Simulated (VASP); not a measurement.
# Ba3PbO (P4/mmm) in VASP: single point with PBEsol

Aim: the single point of Ba3PbO with PBEsol.

Program: VASP 6.6.1. These are calculated values, not measurements. Logs are shortened: lines on timing, memory, paths and dates and some standing lists are left out, and cuts for length are marked.

## (1) The cell of the first run

The structure is tetragonal, space group P4/mmm (No. 123). The conventional cell has a = 5.459 Å, b = 5.459 Å, c = 6.278 Å, α = 90.00°, β = 90.00°, γ = 90.00°. Within 4.2 Å of Ba (site symmetry 4/mmm) lie 2 O at 3.14 Å and 4 Pb at 3.86 Å and 8 Ba at 4.16 Å. Within 3.6 Å of Ba (site symmetry mmm) lie 2 O at 2.73 Å. Within 5.1 Å of Pb (site symmetry 4/mmm) lie 12 Ba at 3.86 to 4.16 Å and 8 O at 4.98 Å. O (site symmetry 4/mmm) has 6 Ba at 2.73 to 3.14 Å within 3.6 Å.

## (2) Single point, PBEsol (strain +0.1500 x Voigt [1, 0, 0, 0, 0, 0])

INCAR reads:

```
PREC     = Accurate       # precision mode
ENCUT    = 520            # plane-wave cutoff, eV
EDIFF    = 1E-7           # SCF threshold, eV
ISMEAR   = 0              # smearing method
SIGMA    = 0.15           # smearing width, eV
LREAL    = False          # projectors in reciprocal space
LASPH    = True           # aspherical terms in the spheres
NELM     = 100            # most SCF steps
ALGO     = Normal         # electronic algorithm
ISIF     = 2              # what is computed and relaxed
LWAVE    = False          # write WAVECAR
LCHARG   = True           # write CHGCAR
GGA      = PS             # functional
LELF     = True           # ELF
LVHAR    = True         
NBANDS   = 33             # bands
```

KPOINTS reads:

```
Automatic mesh
0
Gamma
  10 10 10
```

POSCAR reads:

```
Ba3PbO
1.0
    6.2778500000      0.0000000000      0.0000000000
    0.0000000000      5.4590000000      0.0000000000
    0.0000000000      0.0000000000      5.4590000000
Ba Pb O
3 1 1
Direct
    0.0000000000      0.5000000000      0.5000000000
    0.5000000000      0.0000000000      0.5000000000
    0.5000000000      0.5000000000      0.0000000000
    0.0000000000      0.0000000000      0.0000000000
    0.5000000000      0.5000000000      0.5000000000
```

Potentials or basis: VASP PAW PBE potentials, release 64 (Ba_sv, Pb_d, O).

Command:

```
> cat potpaw_PBE.64/Ba_sv/POTCAR potpaw_PBE.64/Pb_d/POTCAR potpaw_PBE.64/O/POTCAR > POTCAR
> mpirun -np 1 vasp_std > vasp.out
```

OUTCAR:

```text
PREC = Accurate
   ENCUT = 520
   EDIFF = 1E-7
   ISMEAR = 0
   LREAL = False
   LASPH = True
   NELM = 100
   ISIF = 2
   GGA = PS

 ion  position               nearest neighbor table
   1  0.000  0.500  0.500-   5 3.14   5 3.14   4 3.86   4 3.86   4 3.86   4 3.86   2 4.16   3 4.16
                             3 4.16   2 4.16   3 4.16   2 4.16   3 4.16   2 4.16
   2  0.500  0.000  0.500-   5 2.73   5 2.73   3 3.86   3 3.86   3 3.86   3 3.86   1 4.16   1 4.16
                             4 4.16   4 4.16   1 4.16   4 4.16   4 4.16   1 4.16
   3  0.500  0.500  0.000-   5 2.73   5 2.73   2 3.86   2 3.86   2 3.86   2 3.86   1 4.16   1 4.16
                             4 4.16   4 4.16   1 4.16   4 4.16   1 4.16   4 4.16
   4  0.000  0.000  0.000-   1 3.86   1 3.86   1 3.86   1 3.86   2 4.16   3 4.16   3 4.16   2 4.16
                             2 4.16   3 4.16   2 4.16   3 4.16
   5  0.500  0.500  0.500-   2 2.73   3 2.73   3 2.73   2 2.73   1 3.14   1 3.14

  LATTYP: Found a simple tetragonal cell.
 ALAT       =     5.4590000000
 C/A-ratio  =     1.1500000000

  Lattice vectors:

 A1 = (   0.0000000000,   5.4590000000,   0.0000000000)
 A2 = (   0.0000000000,   0.0000000000,   5.4590000000)
 A3 = (   6.2778500000,   0.0000000000,   0.0000000000)

Analysis of symmetry for initial positions (statically):
=====================================================================
 Subroutine PRICEL returns:
 Original cell was already a primitive cell.

 Routine SETGRP: Setting up the symmetry group for a
 simple tetragonal supercell.

 Subroutine GETGRP returns: Found 16 space group operations
 (whereof 16 operations were pure point group operations)
 out of a pool of 16 trial point group operations.

The static configuration has the point symmetry D_4h.

Analysis of symmetry for dynamics (positions and initial velocities):
=====================================================================
 Subroutine PRICEL returns:
 Original cell was already a primitive cell.

 Routine SETGRP: Setting up the symmetry group for a
 simple tetragonal supercell.

 Subroutine GETGRP returns: Found 16 space group operations
 (whereof 16 operations were pure point group operations)
 out of a pool of 16 trial point group operations.

The dynamic configuration has the point symmetry D_4h.

 Subroutine INISYM returns: Found 16 space group operations
 (whereof 16 operations are pure point group operations),
 and found     1 'primitive' translations

[... 104 lines left out ...]
   IBRION =     -1    ionic relax: 0-MD 1-quasi-New 2-CG
   NFREE  =      0    steps in history (QN), initial steepest desc. (CG)
   ISIF   =      2    stress and relaxation
   ISYM   =      2    0-nonsym 1-usesym 2-fastsym
   POTIM  = 0.5000    time-step for ionic-motion
   TEBEG  =    0.0;   TEEND  =   0.0 temperature during run
   PSTRESS=    0.0 pullay stress
   NELECT =      50.0000    total number of electrons
   NUPDOWN=      -1.0000    fix difference up-down
   EMIN   =  10.00;   EMAX   =-10.00  energy-range for DOS
   EFERMI =   0.00;   METHOD = LEGACY
   ISMEAR =     0;   SIGMA  =   0.15  broadening in eV -4-tet -1-fermi 0-gaus
   EFERMI_NEDOS =   21; number of points for ismear=-14 and -15
   IALGO  =     38    algorithm
   IMIX   =      4    mixing-type and parameters
     AMIX     =   0.40;   BMIX     =  1.00
     AMIX_MAG =   1.60;   BMIX_MAG =  1.00
  volume/ion in A,a.u.               =      37.42       252.50
  Fermi-wavevector in a.u.,A,eV,Ry     =   1.054514  1.992743 15.129683  1.112000
  Thomas-Fermi vector in A             =   2.189677
   LORBIT       =      0    0 simple, 1 ext, 2 COOP (PROOUT), +10 PAW based schemes
   GGA     = PS    functional components
   LHFCALC =     F    Hartree Fock is set to
   AEXX    =    0.0000 exact exchange contribution
   IVDW    =     0    specifies the selected vdW correction
   LEPSILON=     F    determine dielectric tensor
   LRPA    =     F    only Hartree local field effects (RPA)
 non-spin polarized calculation
 Gauss-broadening in eV      SIGMA  =   0.15
  energy-cutoff  :      520.00
  volume of cell :      187.08
 maximum number of plane-waves:      5091
 NGX is ok and might be reduce to    48
   NGX = 23   NGY = 21   NGZ = 21

 number of electron      50.0000001 magnetization

 Free energy of the ion-electron system (eV)
  ---------------------------------------------------
  ext. energy  EPLUGINS =         0.00000000
  ---------------------------------------------------
  free energy    TOTEN  =       -22.09740983 eV

  energy without entropy =      -22.08882820  energy(sigma->0) =      -22.09311902

 E-fermi :   2.9744     XC(G=0):  -8.6990

 val. band max:        2.9360124962   @ k =   0.2000   0.1000   0.0000
 cond. band min:       3.0003615487   @ k =   0.2000   0.0000   0.0000
 fundamental gap:      0.0643490525
 Fermi energy:         2.9743614592

 k-point     1 :       0.0000    0.0000    0.0000
  band No.  band energies     occupation
      1     -25.6153      2.00000
      2     -25.5021      2.00000
      3     -25.4158      2.00000
      4     -14.3060      2.00000
      5     -12.8695      2.00000
      6     -12.8616      2.00000
[... 853 lines left out ...]
     32       5.4287      0.00000
     33       6.2528      0.00000

 [... further k-points ...]

------------------------ aborting loop because EDIFF is reached ----------------------------------------

  FORCE on cell =-STRESS in cart. coord.  units (eV):
  Direction    XX          YY          ZZ          XY          YZ          ZX
  --------------------------------------------------------------------------------------
  -------------------------------------------------------------------------------------
  Total       -6.7095036     -2.5181958     -2.5181958      0.0000000      0.0000000      0.0000000
  in kB      -57.4597656    -21.5656696    -21.5656696      0.0000000      0.0000000      0.0000000
  external PRESSURE =     -33.5303682 kB  Pullay stress =       0.0000000 kB

 VOLUME and BASIS-vectors are now :
 -----------------------------------------------------------------------------
  energy-cutoff  :      520.00
  volume of cell :      187.08
      direct lattice vectors                 reciprocal lattice vectors
     6.277850000  0.000000000  0.000000000     0.159290203  0.000000000  0.000000000
     0.000000000  5.459000000  0.000000000     0.000000000  0.183183733  0.000000000
     0.000000000  0.000000000  5.459000000     0.000000000  0.000000000  0.183183733

 POSITION                                       TOTAL-FORCE (eV/Angst)
 -----------------------------------------------------------------------------------
      0.00000      2.72950      2.72950         0.000000      0.000000      0.000000
      3.13892      0.00000      2.72950         0.000000      0.000000      0.000000
      3.13892      2.72950      0.00000         0.000000      0.000000      0.000000
      0.00000      0.00000      0.00000         0.000000      0.000000      0.000000
      3.13892      2.72950      2.72950         0.000000      0.000000      0.000000
 -----------------------------------------------------------------------------------
    total drift:                                0.000000     -0.000000     -0.000000

  FREE ENERGIE OF THE ION-ELECTRON SYSTEM (eV)
  ---------------------------------------------------
  free  energy   TOTEN  =       -22.0974098332 eV

  energy  without entropy=      -22.0888282050  energy(sigma->0) =      -22.09311902
```

OSZICAR:

```text
N       E                     dE             d eps       ncg     rms          rms(c)
DAV:   1     0.487502315128E+03    0.48750E+03   -0.21826E+04  8316   0.138E+03
DAV:   2     0.283823583004E+02   -0.45912E+03   -0.43266E+03 10114   0.340E+02
DAV:   3    -0.228381980900E+02   -0.51221E+02   -0.50331E+02 11472   0.128E+02
DAV:   4    -0.250827845495E+02   -0.22446E+01   -0.22342E+01 12500   0.245E+01
DAV:   5    -0.251636510232E+02   -0.80866E-01   -0.80811E-01 11378   0.435E+00    0.983E+00
DAV:   6    -0.223539768055E+02    0.28097E+01   -0.17362E+01 10041   0.132E+01    0.608E+00
DAV:   7    -0.221804523617E+02    0.17352E+00   -0.18225E+00 10338   0.526E+00    0.263E+00
DAV:   8    -0.220951868682E+02    0.85265E-01   -0.27673E-01 10437   0.288E+00    0.470E-01
DAV:   9    -0.220967498659E+02   -0.15630E-02   -0.37085E-02 12601   0.691E-01    0.203E-01
DAV:  10    -0.220976223459E+02   -0.87248E-03   -0.59700E-03 10173   0.377E-01    0.103E-01
DAV:  11    -0.220974323086E+02    0.19004E-03   -0.23580E-03 10784   0.185E-01    0.328E-02
DAV:  12    -0.220974089897E+02    0.23319E-04   -0.27267E-04 10727   0.701E-02    0.666E-03
DAV:  13    -0.220974099868E+02   -0.99702E-06   -0.16149E-05 11742   0.210E-02    0.408E-03
DAV:  14    -0.220974099586E+02    0.28180E-07   -0.33907E-06 10834   0.814E-03    0.244E-03
DAV:  15    -0.220974097939E+02    0.16470E-06   -0.89782E-07  9422   0.343E-03    0.842E-04
DAV:  16    -0.220974098332E+02   -0.39367E-07   -0.15430E-07  7703   0.174E-03
   1 F= -.22097410E+02 E0= -.22093119E+02  d E =-.858163E-02
```

Wall time 5.9 min (1 thread of Intel Xeon 6975P-C (Granite Rapids), shared host); peak memory 0.8 GiB.

What came out:

```yaml
Free_energy: -22.0974 eV
Pressure: -3.4 GPa
Band_gap_on_the_k_mesh: zero (bands 25 and 26 overlap by 0.37 eV)
```

Stress tensor (GPa, compression positive):
```
-5.75  0.00  0.00
 0.00 -2.16  0.00
 0.00  0.00 -2.16
```

Caveat: the cell differs from its parent crystal (strain +0.1500 x Voigt [1, 0, 0, 0, 0, 0]); the cell stands under tension; the PAW data sets were made with another functional, which shifts forces and pressure a little; spin-orbit coupling is left out, which moves the levels of the heavy elements.
